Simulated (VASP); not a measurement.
# YPt2 (Fd-3m) in VASP: notebook

Runs on YPt2. Level: PBEsol. Tasks: single point, relaxation of cell and atoms.

Everything below comes from runs of VASP 6.6.1. Logs are shortened: lines on timing, memory, paths and dates and some standing lists are left out, and cuts for length are marked.

## Step 1: The cell of the first run

The structure is cubic, space group Fd-3m (No. 227). The conventional cell has a = 7.621 Å, b = 7.621 Å, c = 7.621 Å, α = 90.00°, β = 90.00°, γ = 90.00°. Within 4.2 Å of Y (site symmetry -43m) lie 12 Pt at 3.16 Å and 4 Y at 3.30 Å. Within 3.6 Å of Pt (site symmetry -3m) lie 6 Pt at 2.69 Å and 6 Y at 3.16 Å.

## Step 2: Single point, PBEsol

Input file INCAR:

```
  PREC = Accurate
  ENCUT = 520
  EDIFF = 1E-6
  ISMEAR = 0
  SIGMA = 0.15
  LREAL = F
  LASPH = T
  NELM = 60
  ALGO = Normal
  ISIF = 2
  LWAVE = F
  LCHARG = F
  GGA = PS
  NBANDS = 40
```

Input file KPOINTS:

```
regular mesh
0
Gamma
  5 5 5
```

Input file POSCAR:

```
YPt2
1.0
    0.0000000000      3.8105554894      3.8105554894
    3.8105554894      0.0000000000      3.8105554894
    3.8105554894      3.8105554894      0.0000000000
Y Pt
2 4
Direct
    0.0000000000      0.0000000000      0.0000000000
    0.2500000000      0.2500000000      0.2500000000
    0.6250000000      0.6250000000      0.6250000000
    0.1250000000      0.6250000000      0.6250000000
    0.6250000000      0.6250000000      0.1250000000
    0.6250000000      0.1250000000      0.6250000000
```

Potentials or basis: VASP PAW PBE potentials, release 64 (Y_sv, Pt).

Command:

```console
cat potpaw_PBE.64/Y_sv/POTCAR potpaw_PBE.64/Pt/POTCAR > POTCAR
mpirun -np 1 vasp_std > vasp.out
```

OUTCAR:

```text
PREC = Accurate
   ENCUT = 520
   EDIFF = 1E-6
   ISMEAR = 0
   LREAL = F
   LASPH = T
   NELM = 60
   ISIF = 2
   GGA = PS

 ion  position               nearest neighbor table
   1  0.000  0.000  0.000-   6 3.16   4 3.16   3 3.16   4 3.16   6 3.16   4 3.16   5 3.16   6 3.16
                             5 3.16   5 3.16   3 3.16   3 3.16   2 3.30   2 3.30   2 3.30   2 3.30
   2  0.250  0.250  0.250-   4 3.16   5 3.16   6 3.16   3 3.16   4 3.16   6 3.16   4 3.16   6 3.16
                             5 3.16   3 3.16   5 3.16   3 3.16   1 3.30   1 3.30   1 3.30   1 3.30
   3  0.625  0.625  0.625-   4 2.69   5 2.69   6 2.69   5 2.69   6 2.69   4 2.69   1 3.16   2 3.16
                             1 3.16   2 3.16   1 3.16   2 3.16
   4  0.125  0.625  0.625-   3 2.69   5 2.69   6 2.69   3 2.69   5 2.69   6 2.69   2 3.16   1 3.16
                             1 3.16   2 3.16   2 3.16   1 3.16
   5  0.625  0.625  0.125-   3 2.69   3 2.69   4 2.69   6 2.69   6 2.69   4 2.69   1 3.16   2 3.16
                             1 3.16   2 3.16   1 3.16   2 3.16
   6  0.625  0.125  0.625-   3 2.69   5 2.69   3 2.69   4 2.69   5 2.69   4 2.69   2 3.16   1 3.16
                             2 3.16   2 3.16   1 3.16   1 3.16

  LATTYP: Found a face centered cubic cell.
 ALAT       =     7.6211109788

  Lattice vectors:

 A1 = (   0.0000000000,   3.8105554894,   3.8105554894)
 A2 = (   3.8105554894,   0.0000000000,   3.8105554894)
 A3 = (   3.8105554894,   3.8105554894,   0.0000000000)

Analysis of symmetry for initial positions (statically):
=====================================================================
 Subroutine PRICEL returns:
 Original cell was already a primitive cell.

 Routine SETGRP: Setting up the symmetry group for a
 face centered cubic supercell.

 Subroutine GETGRP returns: Found 48 space group operations
 (whereof 24 operations were pure point group operations)
 out of a pool of 48 trial point group operations.

The static configuration has the point symmetry T_d .
 The point group associated with its full space group is O_h .

Analysis of symmetry for dynamics (positions and initial velocities):
=====================================================================
 Subroutine PRICEL returns:
 Original cell was already a primitive cell.

 Routine SETGRP: Setting up the symmetry group for a
 face centered cubic supercell.

 Subroutine GETGRP returns: Found 48 space group operations
 (whereof 24 operations were pure point group operations)
 out of a pool of 48 trial point group operations.

The dynamic configuration has the point symmetry T_d .
 The point group associated with its full space group is O_h .

 Subroutine INISYM returns: Found 48 space group operations
 (whereof 24 operations are pure point group operations),
 and found     1 'primitive' translations

----------------------------------------------------------------------------------------

                                     Primitive cell

  volume of cell :     110.6611

  direct lattice vectors                    reciprocal lattice vectors
     0.000000000  3.810555489  3.810555489    -0.131214465  0.131214465  0.131214465
     3.810555489  0.000000000  3.810555489     0.131214465 -0.131214465  0.131214465
     3.810555489  3.810555489  0.000000000     0.131214465  0.131214465 -0.131214465

  length of vectors
     5.388939253  5.388939253  5.388939253     0.227270120  0.227270120  0.227270120

  position of ions in fractional coordinates (direct lattice)
     0.000000000  0.000000000  0.000000000
     0.250000000  0.250000000  0.250000000
     0.625000000  0.625000000  0.625000000
     0.125000000  0.625000000  0.625000000
     0.625000000  0.625000000  0.125000000
     0.625000000  0.125000000  0.625000000

  ion indices of the primitive-cell ions
   primitive index   ion index
                 1           1
                 2           2
                 3           3
                 4           4
                 5           5
                 6           6

----------------------------------------------------------------------------------------

 KPOINTS: regular mesh

Automatic generation of k-mesh.
 Grid dimensions read from file:
 generate k-points for:    5    5    5

 Generating k-lattice:

  Cartesian coordinates                     Fractional coordinates (reciprocal lattice)
    -0.026242893  0.026242893  0.026242893     0.200000000  0.000000000  0.000000000
     0.026242893 -0.026242893  0.026242893     0.000000000  0.200000000  0.000000000
     0.026242893  0.026242893 -0.026242893     0.000000000  0.000000000  0.200000000

  Length of vectors
     0.045454024  0.045454024  0.045454024

  Shift w.r.t. Gamma in fractional coordinates (k-lattice)
     0.000000000  0.000000000  0.000000000

 Subroutine IBZKPT returns following result:
 ===========================================

 Found     10 irreducible k-points:

 Following reciprocal coordinates:
[... 88 lines left out ...]
      3     -14.6762      2.00000
      4     -14.6762      2.00000
      5     -14.6762      2.00000
      6     -14.3366      2.00000
[... 32 lines left out ...]
     39      13.1885      0.00000
     40      13.1885      0.00000

 k-point     2 :       0.2000    0.0000    0.0000
  band No.  band energies     occupation
      1     -34.4948      2.00000
      2     -34.3913      2.00000
      3     -14.6869      2.00000
      4     -14.6869      2.00000
      5     -14.6719      2.00000
      6     -14.3477      2.00000
[... 32 lines left out ...]
     39      12.9435      0.00000
     40      12.9435      0.00000

 k-point     3 :       0.4000    0.0000    0.0000
  band No.  band energies     occupation
      1     -34.4768      2.00000
      2     -34.4092      2.00000
      3     -14.7025      2.00000
      4     -14.7025      2.00000
      5     -14.6830      2.00000
      6     -14.3458      2.00000
[... 32 lines left out ...]
     39      12.9289      0.00000
     40      12.9298      0.00000

 k-point     4 :       0.2000    0.2000    0.0000
  band No.  band energies     occupation
      1     -34.4917      2.00000
      2     -34.3944      2.00000
      3     -14.7020      2.00000
      4     -14.7020      2.00000
      5     -14.6393      2.00000
      6     -14.3797      2.00000
[... 32 lines left out ...]
     39      12.6710      0.00000
     40      12.8286      0.00000

 k-point     5 :       0.4000    0.2000    0.0000
  band No.  band energies     occupation
      1     -34.4751      2.00000
      2     -34.4109      2.00000
      3     -14.7327      2.00000
      4     -14.7190      2.00000
      5     -14.6129      2.00000
      6     -14.4079      2.00000
[... 32 lines left out ...]
     39      12.3072      0.00000
     40      12.5305      0.00000

 k-point     6 :      -0.4000    0.2000    0.0000
  band No.  band energies     occupation
      1     -34.4658      2.00000
      2     -34.4200      2.00000
      3     -14.7531      2.00000
      4     -14.7154      2.00000
      5     -14.6134      2.00000
      6     -14.4052      2.00000
[... 32 lines left out ...]
     39      12.0702      0.00000
     40      12.9471      0.00000

 k-point     7 :      -0.2000    0.2000    0.0000
  band No.  band energies     occupation
      1     -34.4822      2.00000
      2     -34.4038      2.00000
      3     -14.7297      2.00000
      4     -14.6961      2.00000
      5     -14.6383      2.00000
      6     -14.3811      2.00000
[... 32 lines left out ...]
     39      12.2517      0.00000
     40      12.9744      0.00000

 k-point     8 :       0.4000    0.4000    0.0000
  band No.  band energies     occupation
      1     -34.4614      2.00000
      2     -34.4244      2.00000
      3     -14.7402      2.00000
      4     -14.7402      2.00000
      5     -14.5585      2.00000
      6     -14.4687      2.00000
[... 32 lines left out ...]
     39      12.3179      0.00000
     40      12.5269      0.00000

 k-point     9 :      -0.4000    0.4000    0.0000
  band No.  band energies     occupation
      1     -34.4485      2.00000
      2     -34.4372      2.00000
      3     -14.7598      2.00000
      4     -14.7381      2.00000
      5     -14.5408      2.00000
      6     -14.4812      2.00000
[... 32 lines left out ...]
     39      11.7879      0.00000
     40      12.2156      0.00000

 k-point    10 :      -0.4000    0.4000    0.2000
  band No.  band energies     occupation
      1     -34.4578      2.00000
      2     -34.4280      2.00000
      3     -14.7570      2.00000
      4     -14.7365      2.00000
      5     -14.5607      2.00000
      6     -14.4574      2.00000
[... 32 lines left out ...]
     39      11.9936      0.00000
     40      12.5711      0.00000

------------------------ aborting loop because EDIFF is reached ----------------------------------------

  FORCE on cell =-STRESS in cart. coord.  units (eV):
  Direction    XX          YY          ZZ          XY          YZ          ZX
  --------------------------------------------------------------------------------------
  -------------------------------------------------------------------------------------
  Total       -1.6187227     -1.6187227     -1.6187227      0.0000000     -0.0000000     -0.0000000
  in kB      -23.4362522    -23.4362522    -23.4362522      0.0000000     -0.0000000     -0.0000000
  external PRESSURE =     -23.4362522 kB  Pullay stress =       0.0000000 kB

 VOLUME and BASIS-vectors are now :
 -----------------------------------------------------------------------------
  energy-cutoff  :      520.00
  volume of cell :      110.66
      direct lattice vectors                 reciprocal lattice vectors
     0.000000000  3.810555489  3.810555489    -0.131214465  0.131214465  0.131214465
     3.810555489  0.000000000  3.810555489     0.131214465 -0.131214465  0.131214465
     3.810555489  3.810555489  0.000000000     0.131214465  0.131214465 -0.131214465

 POSITION                                       TOTAL-FORCE (eV/Angst)
 -----------------------------------------------------------------------------------
      0.00000      0.00000      0.00000         0.000000      0.000000      0.000000
      1.90528      1.90528      1.90528        -0.000000     -0.000000     -0.000000
      4.76319      4.76319      4.76319        -0.000000      0.000000     -0.000000
      4.76319      2.85792      2.85792        -0.000000      0.000000      0.000000
      2.85792      2.85792      4.76319        -0.000000      0.000000     -0.000000
      2.85792      4.76319      2.85792        -0.000000      0.000000      0.000000
 -----------------------------------------------------------------------------------
    total drift:                                0.000000      0.000000      0.000000

  FREE ENERGIE OF THE ION-ELECTRON SYSTEM (eV)
  ---------------------------------------------------
  free  energy   TOTEN  =       -48.1967327902 eV

  energy  without entropy=      -48.1733494050  energy(sigma->0) =      -48.18504110
```

It took 57 s on 1 thread of Intel Xeon Platinum 8488C (Sapphire Rapids), shared host; peak memory 0.26 GiB.

Results:

```yaml
Free_energy: -48.1967 eV
Pressure: -2.3 GPa
Band_gap_on_the_k_mesh: zero (bands 31 and 32 overlap by 0.71 eV)
```

Caveat: the PAW data sets were made with another functional, which shifts forces and pressure a little; spin-orbit coupling is left out, which moves the levels of the heavy elements.

## Step 3: Relaxation of cell and atoms, PBEsol, target pressure -2 GPa, at which the enthalpy is minimised

This run uses another cell than the first one, of 18.22 Å³/atom.

Input file INCAR:

```
  ALGO = Normal
  EDIFF = 1E-6
  EDIFFG = -0.005
  ENCUT = 600
  GGA = PS
  IBRION = 2
  ISIF = 3
  ISMEAR = 0
  LASPH = T
  LCHARG = F
  LREAL = F
  LWAVE = F
  NELM = 100
  NSW = 100
  PREC = Accurate
  PSTRESS = -20.0
  SIGMA = 0.15
```

Input file KPOINTS:

```
k-points
0
Gamma
  5 5 5
```

POSCAR: that of step 2 with these lines changed.

```diff
@@ -2,5 +2,5 @@
 1.0
-    0.0000000000      3.8105554894      3.8105554894
-    3.8105554894      0.0000000000      3.8105554894
-    3.8105554894      3.8105554894      0.0000000000
+    0.0000000000      3.7950000000      3.7950000000
+    3.7950000000      0.0000000000      3.7950000000
+    3.7950000000      3.7950000000      0.0000000000
 Y Pt
```

Potentials or basis: VASP PAW PBE potentials, release 64 (Y_sv, Pt).

Command:

```console
cat potpaw_PBE.64/Y_sv/POTCAR potpaw_PBE.64/Pt/POTCAR > POTCAR
mpirun -np 1 vasp_std > vasp.out
```

It took 3.1 min on 1 thread of Intel Xeon Platinum 8488C (Sapphire Rapids), shared host; peak memory 0.37 GiB.

It converged, with:

| Property | Result |
| --- | --- |
| Free energy | -48.1988 eV |
| Relaxed volume | 18.41 Å³/atom |
| Relaxed cell | a = 5.386 Å, b = 5.386 Å, c = 5.386 Å, α = 60.00°, β = 60.00°, γ = 60.00° |
| Space group after relaxing (to 0.1 Å) | Fd-3m (No. 227) |
| Energy change on relaxing (the run minimises the enthalpy) | +1.3 meV/atom |
| Ionic steps | 3 |
| Pressure after relaxing | -2.0 GPa |
| Band gap on the k mesh | zero (bands 31 and 32 overlap by 0.71 eV) |

Step by step:
| step | energy change (eV) | largest force (eV/Å) | pressure (GPa) | volume (Å³) |
| --- | --- | --- | --- | --- |
| 1 | 0.0000 | 0.0000 | -0.09 | 109.31 |
| 2 | 0.0620 | 0.0000 | -5.44 | 112.79 |
| 3 | 0.0078 | 0.0000 | -2.01 | 110.49 |

Final structure:
```xyz
6
Lattice="0.0000 3.8085 3.8085 3.8085 0.0000 3.8085 3.8085 3.8085 0.0000" Properties=species:S:1:pos:R:3 pbc="T T T"
Y     0.0000    0.0000    0.0000
Y     1.9043    1.9043    1.9043
Pt    4.7607    4.7607    4.7607
Pt    4.7607    2.8564    2.8564
Pt    2.8564    2.8564    4.7607
Pt    2.8564    4.7607    2.8564
```

Levels at points of the mesh, in eV from the Fermi level:
| k point | band 28 | band 29 | band 30 | band 31 | band 32 | band 33 | band 34 | band 35 |
| --- | --- | --- | --- | --- | --- | --- | --- | --- |
| (0.00, 0.00, 0.00) | -1.04 | -0.41 | -0.41 | -0.41 | 0.55 | 0.58 | 0.58 | 0.58 |

Caveat: the cell is relaxed towards a set pressure, so the run minimises the enthalpy, not the energy; the PAW data sets were made with another functional, which shifts forces and pressure a little; spin-orbit coupling is left out, which moves the levels of the heavy elements. Zero-point motion and thermal expansion aren't in these numbers.

## Step 4: Relaxation of cell and atoms, PBEsol

This run uses another cell than the first one, of 18.22 Å³/atom.

Input file INCAR:

```
PREC     = Accurate       # precision mode
ENCUT    = 600            # plane-wave cutoff, eV
EDIFF    = 1E-6           # SCF threshold, eV
ISMEAR   = 0              # smearing method
SIGMA    = 0.15           # smearing width, eV
LREAL    = F              # projectors in reciprocal space
LASPH    = T              # aspherical terms in the spheres
NELM     = 100            # most SCF steps
ALGO     = Normal         # electronic algorithm
ISIF     = 3              # what is computed and relaxed
LWAVE    = F              # write WAVECAR
LCHARG   = F              # write CHGCAR
GGA      = PS             # functional
IBRION   = 2              # ionic algorithm
NSW      = 100            # ionic steps
EDIFFG   = -0.005         # ionic threshold
```

Input file KPOINTS:

```
regular mesh
0
Gamma
  5 5 5
```

POSCAR is that of step 3.

Command:

```console
cat potpaw_PBE.64/Y_sv/POTCAR potpaw_PBE.64/Pt/POTCAR > POTCAR
mpirun -np 1 vasp_std > vasp.out
```

It took 2.7 min on 1 thread of Intel Xeon Platinum 8488C (Sapphire Rapids), shared host; peak memory 0.35 GiB.

Results (log left out):

| Item | Value |
| --- | --- |
| Free energy | -48.2066 eV |
| Relaxed volume | 18.21 Å³/atom |
| Relaxed cell | a = 5.366 Å, b = 5.366 Å, c = 5.366 Å, α = 60.00°, β = 60.00°, γ = 60.00° |
| Space group after relaxing (to 0.1 Å) | Fd-3m (No. 227) |
| Energy gained by relaxing | 0.0 meV/atom |
| Ionic steps | 3 |
| Pressure after relaxing | 0.0 GPa |
| Band gap on the k mesh | zero (bands 31 and 32 overlap by 0.73 eV) |

Final structure:
```
Y Pt
1.0
     0.00000    3.79434    3.79434
     3.79434    0.00000    3.79434
     3.79434    3.79434    0.00000
Y Pt
2 4
Cartesian
  0.0000 0.0000 0.0000
  1.8972 1.8972 1.8972
  4.7429 4.7429 4.7429
  4.7429 2.8458 2.8458
  2.8458 2.8458 4.7429
  2.8458 4.7429 2.8458
```

Levels at points of the mesh, in eV from the Fermi level:
```csv
k point,band 29,band 30,band 31,band 32,band 33,band 34
"(0.00, 0.00, 0.00)",-0.42,-0.42,-0.42,0.54,0.61,0.61
```

Caveat: the PAW data sets were made with another functional, which shifts forces and pressure a little; spin-orbit coupling is left out, which moves the levels of the heavy elements.

## Step 5: Relaxation of cell and atoms, PBEsol, target pressure 2 GPa, at which the enthalpy is minimised

This run uses another cell than the first one, of 18.22 Å³/atom.

Input file INCAR:

```
PREC = Accurate
ENCUT = 600
EDIFF = 1E-6
ISMEAR = 0
SIGMA = 0.15
LREAL = False
LASPH = True
NELM = 60
ALGO = Normal
ISIF = 3
LWAVE = False
LCHARG = False
GGA = PS
IBRION = 2
NSW = 100
EDIFFG = -0.005
PSTRESS = 20.0
```

KPOINTS is that of step 4.

POSCAR is that of step 4.

Command:

```console
cat potpaw_PBE.64/Y_sv/POTCAR potpaw_PBE.64/Pt/POTCAR > POTCAR
mpirun -np 1 vasp_std > vasp.out
```

Run time: 3.6 min. Hardware: 1 thread of Intel Xeon Platinum 8488C (Sapphire Rapids), shared host; peak memory 0.36 GiB.

It converged, with:

```yaml
Free_energy: -48.1996 eV
Relaxed_volume: 18.02 Å³/atom
Relaxed_cell: a = 5.347 Å, b = 5.347 Å, c = 5.347 Å, α = 60.00°, β = 60.00°, γ = 60.00°
Space_group_after_relaxing_to_0.1_Å: Fd-3m (No. 227)
Energy_change_on_relaxing_the_run_minimises_the_enthalpy: +1.2 meV/atom
Ionic_steps: 3
Pressure_after_relaxing: 2.0 GPa
Band_gap_on_the_k_mesh: zero (bands 31 and 32 overlap by 0.73 eV)
```

The path:
```csv
step,energy change (eV),largest force (eV/Å),pressure (GPa),volume (Å³)
1,0.0000,0.0000,-0.09,109.31
2,0.0754,0.0000,6.85,105.60
3,0.0069,0.0000,1.99,108.12
```

Final structure:
```
Y Pt
1.0
     0.00000    3.78115    3.78115
     3.78115    0.00000    3.78115
     3.78115    3.78115    0.00000
Y Pt
2 4
Cartesian
  0.0000 0.0000 0.0000
  1.8906 1.8906 1.8906
  4.7264 4.7264 4.7264
  4.7264 2.8359 2.8359
  2.8359 2.8359 4.7264
  2.8359 4.7264 2.8359
```

Levels at points of the mesh, in eV from the Fermi level:
```tsv
k point	band 28	band 29	band 30	band 31	band 32	band 33	band 34	band 35
(0.00, 0.00, 0.00)	-1.11	-0.43	-0.43	-0.43	0.53	0.63	0.63	0.63
```

Caveat: the cell is relaxed towards a set pressure, so the run minimises the enthalpy, not the energy; the PAW data sets were made with another functional, which shifts forces and pressure a little; spin-orbit coupling is left out, which moves the levels of the heavy elements.

## Step 6: Overview

```csv
task,cell,cutoff (eV),gap on the mesh (eV),pressure (GPa)
single point,"a = 5.389 Å, angles 60.0°, 6 atoms",520,none,-2.3
relaxation of cell and atoms,"relaxed to -2 GPa from a = 5.367 Å, angles 60.0°, 6 atoms",600,none,-2.0
relaxation of cell and atoms,"relaxed from a = 5.367 Å, angles 60.0°, 6 atoms",600,none,0.0
relaxation of cell and atoms,"relaxed to 2 GPa from a = 5.367 Å, angles 60.0°, 6 atoms",600,none,2.0
```

Alike in all rows: level PBEsol; potentials or basis VASP PAW PBE potentials, release 64 (Y_sv, Pt); no spin polarisation; k mesh 5 × 5 × 5; smearing gaussian 0.15 eV.

Caveats: the PAW data sets were made with another functional, which shifts forces and pressure a little; spin-orbit coupling is left out, which moves the levels of the heavy elements; the cell is relaxed towards a set pressure, so the run minimises the enthalpy, not the energy (at least some runs).

Absolute energies hang on the potentials; compare differences alone.
